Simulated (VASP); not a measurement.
## What goes wrong when the modes of CaF2 (Fluorite) are computed with a bad input

Aim: see how common mistakes in a phonon run show up, on CaF2 (Fluorite). The starting structure is a measured crystal structure from the Crystallography Open Database.

Method: Kohn-Sham DFT with plane waves and PAW; LDA, in VASP 6.6.1.

### Step 1. The structure

It takes space group Fm-3m (No. 225, cubic). Conventional cell: a = 5.462 Å, b = 5.462 Å, c = 5.462 Å, α = 90.00°, β = 90.00°, γ = 90.00°. Nearest to Ca lie 8 F at 2.37 Å. Nearest to F lie 4 Ca at 2.37 Å. Farther neighbours and most contacts between anions are not listed.

As a file:

```
Ca F
1.0
     0.00000    2.73100    2.73100
     2.73100    0.00000    2.73100
     2.73100    2.73100    0.00000
Ca F
1 2
Direct
  0.00000 0.00000 0.00000
  0.75000 0.75000 0.75000
  0.25000 0.25000 0.25000
```

### Step 2. Reference modes

The cell comes from a relaxation at this level, not shown (37.99 Å³).

INCAR

```
SYSTEM = CaF2
PREC = Accurate
ENCUT = 520
EDIFF = 1E-08
NELM = 100
ISMEAR = 0
SIGMA = 0.03
LREAL = .FALSE.
ALGO = Normal
GGA = CA
NBANDS = 18
LORBIT = 11
LWAVE = .FALSE.
LCHARG = .FALSE.
KPAR = 8
IBRION = 8
LEPSILON = .TRUE.
LPEAD = .TRUE.
ISIF = 2
```

POSCAR

```
CaF2
1.0
    0.0000000000      2.6682843243      2.6682843243
    2.6682843243      0.0000000000      2.6682843243
    2.6682843243      2.6682843243      0.0000000000
Ca F
1 2
Direct
    0.0000000000      0.0000000000      0.0000000000
    0.7500000000      0.7500000000      0.7500000000
    0.2500000000      0.2500000000      0.2500000000
```

KPOINTS

```
Automatic mesh
0
Gamma
10 10 10
0 0 0
```

Potentials, in the order of the species: Ca_sv and F (LDA family, release 64).

Started as:

```bash
mpirun -np 8 vasp_std
```

What it wrote:

```text
[banner, memory and clock lines left out]
running    8 mpi-ranks, on    1 nodes
 distrk:  each k-point on    1 cores,    8 groups
 distr:  one band on    1 cores,    1 groups

 POSCAR found type information on POSCAR CaF
 POSCAR found :  2 types and       3 ions
|                                                                             |
|           W    W    AA    RRRRR   N    N  II  N    N   GGGG   !!!           |
|           W    W   A  A   R    R  NN   N  II  NN   N  G    G  !!!           |
|           W    W  A    A  R    R  N N  N  II  N N  N  G       !!!           |
|           W WW W  AAAAAA  RRRRR   N  N N  II  N  N N  G  GGG   !            |
|           WW  WW  A    A  R   R   N   NN  II  N   NN  G    G                |
|           W    W  A    A  R    R  N    N  II  N    N   GGGG   !!!           |
|                                                                             |
|     For optimal performance we recommend to set                             |
|       NCORE = 2 up to number-of-cores-per-socket                            |
|     NCORE specifies how many cores store one orbital (NPAR=cpu/NCORE).      |
|     This setting can greatly improve the performance of VASP for DFT.       |
|     The default, NCORE=1 might be grossly inefficient on modern             |
|     multi-core architectures or massively parallel machines. Do your        |
|     Unfortunately you need to use the default for GW and RPA                |
|     calculations (for HF NCORE is supported but not extensively tested      |
|     yet).                                                                   |
|                                                                             |

 LDA part: xc-table for (Slater(with rela. corr.)+CA(PZ))
 , standard interpolation
 POSCAR, INCAR and KPOINTS ok, starting setup
 FFT: planning ... GRIDC
 FFT: planning ... GRID_SOFT
 FFT: planning ... GRID
 WAVECAR not read
 entering main loop
       N       E                     dE             d eps       ncg     rms          rms(c)
DAV:   1     0.212613067422E+03    0.21261E+03   -0.13759E+04  1692   0.137E+03
DAV:   2    -0.960101972946E+01   -0.22221E+03   -0.21618E+03  2084   0.361E+02
DAV:   3    -0.199263979434E+02   -0.10325E+02   -0.10298E+02  1794   0.838E+01
DAV:   4    -0.202845558297E+02   -0.35816E+00   -0.35776E+00  2862   0.127E+01
DAV:   5    -0.202874502457E+02   -0.28944E-02   -0.28943E-02  1862   0.115E+00    0.770E+00
DAV:   6    -0.190688414891E+02    0.12186E+01   -0.53098E+00  1730   0.164E+01    0.303E+00
DAV:   7    -0.190268556916E+02    0.41986E-01   -0.15552E-01  1976   0.373E+00    0.165E+00
DAV:   8    -0.190066369483E+02    0.20219E-01   -0.31033E-02  2098   0.195E+00    0.168E-01
DAV:   9    -0.190070629573E+02   -0.42601E-03   -0.42871E-03  2360   0.506E-01    0.112E-01
DAV:  10    -0.190072014825E+02   -0.13853E-03   -0.37289E-04  1910   0.167E-01    0.218E-02
DAV:  11    -0.190072073912E+02   -0.59087E-05   -0.23181E-05  1978   0.524E-02    0.943E-03
DAV:  12    -0.190072067004E+02    0.69075E-06   -0.78638E-06  2678   0.265E-02    0.323E-03
DAV:  13    -0.190072068164E+02   -0.11595E-06   -0.12731E-06  1886   0.110E-02    0.228E-03
DAV:  14    -0.190072067329E+02    0.83434E-07   -0.44415E-07  1882   0.486E-03    0.271E-04
DAV:  15    -0.190072067332E+02   -0.29195E-09   -0.47250E-09  1148   0.779E-04
   1 F= -.19007207E+02 E0= -.19007207E+02  d E =-.240562E-39
 Linear response reoptimize wavefunctions to high precision
DAV:   1    -0.190072067332E+02    0.20918E-10   -0.13746E-09  1386   0.373E-04
DAV:   2    -0.190072067332E+02   -0.10914E-10   -0.40084E-10   886   0.141E-04
 Linear response to external field (no local field effect), progress :
  Direction:   1
       N       E                     dE             d eps       ncg     rms          rms(c)
RMM:   1    -0.152255942485E+00   -0.15226E+00   -0.20638E-01  2112   0.363E+00
RMM:   2    -0.155176563996E+00   -0.29206E-02   -0.25473E-02  2179   0.816E-01
RMM:   3    -0.156901778093E+00   -0.17252E-02   -0.65522E-03  2295   0.300E-01
RMM:   4    -0.157273587194E+00   -0.37181E-03   -0.97964E-04  2469   0.118E-01
RMM:   5    -0.157330241645E+00   -0.56654E-04   -0.22175E-04  2507   0.511E-02
RMM:   6    -0.157341642663E+00   -0.11401E-04   -0.34748E-05  2363   0.216E-02
RMM:   7    -0.157343731887E+00   -0.20892E-05   -0.12815E-05  2281   0.991E-03
RMM:   8    -0.157344194414E+00   -0.46253E-06   -0.77209E-06  2174   0.450E-03
RMM:   9    -0.157344285555E+00   -0.91141E-07   -0.48772E-06  1997   0.221E-03
RMM:  10    -0.157344307010E+00   -0.21455E-07   -0.23466E-06  1857   0.976E-04
RMM:  11    -0.157344311499E+00   -0.44891E-08   -0.12699E-06  1816   0.484E-04
RMM:  12    -0.157344312542E+00   -0.10425E-08   -0.57885E-07  1695   0.226E-04
RMM:  13    -0.157344312786E+00   -0.24362E-09   -0.32446E-07  1420   0.113E-04
RMM:  14    -0.157344312671E+00    0.11470E-09   -0.12682E-07  1030   0.671E-05
RMM:  15    -0.157344312742E+00   -0.71263E-10   -0.70283E-08   592   0.504E-05
 change of polarisation eV/A/(eV/A) component  1 :     0.315    -0.001     0.001
 dielectric tensor                  component  1 :     2.499    -0.004     0.005
 Linear response to external field (no local field effect), progress :
  Direction:   2
       N       E                     dE             d eps       ncg     rms          rms(c)
[...]
RMM:  10    -0.151311470568E+00   -0.22352E-05   -0.64874E-06  8633   0.287E-03    0.245E-04
RMM:  11    -0.151312915727E+00   -0.14452E-05   -0.34788E-06  8522   0.132E-03    0.133E-04
RMM:  12    -0.151313097341E+00   -0.18161E-06   -0.16573E-06  8450   0.651E-04    0.286E-05
RMM:  13    -0.151313196546E+00   -0.99205E-07   -0.95786E-07  7484   0.289E-04    0.229E-05
RMM:  14    -0.151313225684E+00   -0.29139E-07   -0.39230E-07  6634   0.139E-04    0.428E-06
 change of polarisation eV/A/(eV/A) component  2 :    -0.000     0.285    -0.002
 dielectric tensor                  component  2 :    -0.000     2.359    -0.009
 Linear response to external field, progress :
  Direction:   3
       N       E                     dE             d eps       ncg     rms          rms(c)
RMM:   1    -0.150729168583E+00   -0.15073E+00   -0.20565E-01  4468   0.361E+00
RMM:   2    -0.153245151458E+00   -0.25160E-02   -0.23088E-02  4546   0.787E-01    0.683E-01
RMM:   3    -0.146051767366E+00    0.71934E-02   -0.10580E-02  5888   0.706E-01    0.335E-01
RMM:   4    -0.148291630974E+00   -0.22399E-02   -0.41142E-03  6291   0.511E-01    0.101E-01
RMM:   5    -0.150888060925E+00   -0.25964E-02   -0.14880E-03  7134   0.221E-01    0.192E-02
RMM:   6    -0.151142209543E+00   -0.25415E-03   -0.33218E-04  8179   0.806E-02    0.144E-02
RMM:   7    -0.151322008361E+00   -0.17980E-03   -0.51760E-05  7914   0.346E-02    0.275E-03
RMM:   8    -0.151305308066E+00    0.16700E-04   -0.22852E-05  8295   0.153E-02    0.128E-03
RMM:   9    -0.151309218453E+00   -0.39104E-05   -0.11786E-05  8683   0.644E-03    0.643E-04
RMM:  10    -0.151311181011E+00   -0.19626E-05   -0.58985E-06  8632   0.286E-03    0.247E-04
RMM:  11    -0.151312731209E+00   -0.15502E-05   -0.34913E-06  8526   0.132E-03    0.133E-04
RMM:  12    -0.151312825495E+00   -0.94286E-07   -0.13574E-06  8419   0.650E-04    0.319E-05
RMM:  13    -0.151312960374E+00   -0.13488E-06   -0.88690E-07  7541   0.291E-04    0.186E-05
RMM:  14    -0.151313038793E+00   -0.78419E-07   -0.33494E-07  6534   0.139E-04    0.551E-06
 change of polarisation eV/A/(eV/A) component  3 :    -0.001    -0.001     0.285
 dielectric tensor                  component  3 :    -0.003    -0.003     2.359
 Linear response DOF=           2
 Linear response progress:
  Degree of freedom:   1/  2
       N       E                     dE             d eps       ncg     rms          rms(c)
RMM:   1    -0.440759371006E+00   -0.44076E+00    0.23070E-01  4349   0.945E+00
RMM:   2    -0.403461677780E+00    0.37298E-01   -0.48171E-02  5725   0.197E+00    0.215E-01
RMM:   3    -0.404286951116E+00   -0.82527E-03   -0.19996E-02  7476   0.585E-01    0.156E-01
RMM:   4    -0.404608741767E+00   -0.32179E-03   -0.33479E-03  8124   0.246E-01    0.808E-02
RMM:   5    -0.404379303668E+00    0.22944E-03   -0.37460E-04  7707   0.112E-01    0.847E-03
RMM:   6    -0.404455231513E+00   -0.75928E-04   -0.17159E-04  8545   0.526E-02    0.108E-02
RMM:   7    -0.404445379123E+00    0.98524E-05   -0.31240E-05  8588   0.224E-02    0.764E-03
RMM:   8    -0.404416247368E+00    0.29132E-04   -0.11848E-05  8341   0.123E-02    0.284E-03
RMM:   9    -0.404404684686E+00    0.11563E-04   -0.71711E-06  8512   0.688E-03    0.906E-04
RMM:  10    -0.404403886118E+00    0.79857E-06   -0.59232E-06  8930   0.403E-03    0.915E-04
RMM:  11    -0.404399861323E+00    0.40248E-05   -0.50649E-06  8046   0.279E-03    0.174E-04
RMM:  12    -0.404399344611E+00    0.51671E-06   -0.46594E-06  8746   0.183E-03    0.583E-05
RMM:  13    -0.404399530359E+00   -0.18575E-06   -0.30649E-06  9219   0.123E-03    0.574E-05
RMM:  14    -0.404399469789E+00    0.60570E-07   -0.22020E-06  8872   0.905E-04    0.945E-05
[...]
RMM:  20    -0.404400703220E+00    0.50490E-07   -0.37488E-07  7835   0.222E-04    0.558E-06
RMM:  21    -0.404400705864E+00   -0.26446E-08   -0.32290E-07  8413   0.176E-04    0.651E-06
RMM:  22    -0.404400735875E+00   -0.30010E-07   -0.25994E-07  7877   0.143E-04    0.642E-06
RMM:  23    -0.404400743989E+00   -0.81144E-08   -0.19941E-07  7626   0.116E-04    0.820E-06
RMM:  24    -0.404400733791E+00    0.10199E-07   -0.16820E-07  6885   0.957E-05    0.121E-05
RMM:  25    -0.404400739519E+00   -0.57285E-08   -0.13118E-07  5827   0.789E-05    0.133E-05
RMM:  26    -0.404400738681E+00    0.83773E-09   -0.11124E-07  5383   0.655E-05    0.151E-05
RMM:  27    -0.404400745495E+00   -0.68139E-08   -0.87825E-08  6421   0.551E-05    0.153E-05
 first order change of Fermi-energy  -0.48388E-06
 force on displaced ion       1 direction 1 :  -5.720   0.000   0.000
 Born effective charge ion    1 direction 1 :   2.376   0.000   0.000
 Linear response progress:
  Degree of freedom:   2/  2
       N       E                     dE             d eps       ncg     rms          rms(c)
RMM:   1    -0.535366970027E+00   -0.53537E+00    0.48877E-01 12277   0.449E+00
RMM:   2    -0.522232482426E+00    0.13134E-01   -0.14499E-02 10286   0.921E-01    0.891E-02
RMM:   3    -0.523526934336E+00   -0.12945E-02   -0.14199E-03 12534   0.206E-01    0.459E-02
RMM:   4    -0.525170741453E+00   -0.16438E-02   -0.61422E-04 12285   0.131E-01    0.993E-03
RMM:   5    -0.525314509046E+00   -0.14377E-03   -0.19212E-04 14679   0.498E-02    0.380E-03
RMM:   6    -0.525291394206E+00    0.23115E-04   -0.27486E-05 15102   0.192E-02    0.150E-03
RMM:   7    -0.525279958338E+00    0.11436E-04   -0.48767E-06 15084   0.782E-03    0.477E-04
RMM:   8    -0.525281154023E+00   -0.11957E-05   -0.89338E-07 15360   0.338E-03    0.120E-04
RMM:   9    -0.525281782995E+00   -0.62897E-06   -0.38271E-07 15724   0.148E-03    0.579E-05
RMM:  10    -0.525281610590E+00    0.17240E-06    0.38683E-07 15727   0.693E-04    0.508E-05
RMM:  11    -0.525281675436E+00   -0.64846E-07    0.94452E-08 15692   0.334E-04    0.161E-05
RMM:  12    -0.525281555666E+00    0.11977E-06   -0.80965E-08 16014   0.163E-04    0.621E-06
RMM:  13    -0.525281545360E+00    0.10306E-07    0.42701E-09 16152   0.784E-05    0.682E-06
RMM:  14    -0.525281590560E+00   -0.45200E-07    0.17356E-08 15982   0.377E-05    0.363E-06
RMM:  15    -0.525281603938E+00   -0.13378E-07    0.24172E-08 16039   0.193E-05    0.112E-06
RMM:  16    -0.525281598419E+00    0.55181E-08    0.16379E-08 15375   0.983E-06    0.180E-06
 first order change of Fermi-energy   0.56771E-04
 force on displaced ion       2 direction 1 :  -5.460  -0.000  -0.000
 Born effective charge ion    2 direction 1 :  -1.188   0.000   0.000
 Born effective charges drift removed
 Linear response finished
```

Wall time 2.1 min (8 MPI ranks of AMD EPYC 7R43, shared host); peak memory 4.4 GiB; 17 min of CPU time.

The logs omit lines about the potential files and the build; timing stands in the text.

(Part 1 of 3 ends here.)

[Lines on the potential files, build, host, timing and source positions are cut from VASP's logs without a mark.]

[Logs are printed without paths, hosts, clocks, repeated set-up lines and the standing remarks that a program may print on its own settings, such as how far it seeks lower states.]

[Hosts, paths, dates, database ids (printed as entryN), source tags and the programs' standing remarks are cut or masked in the printed files.]
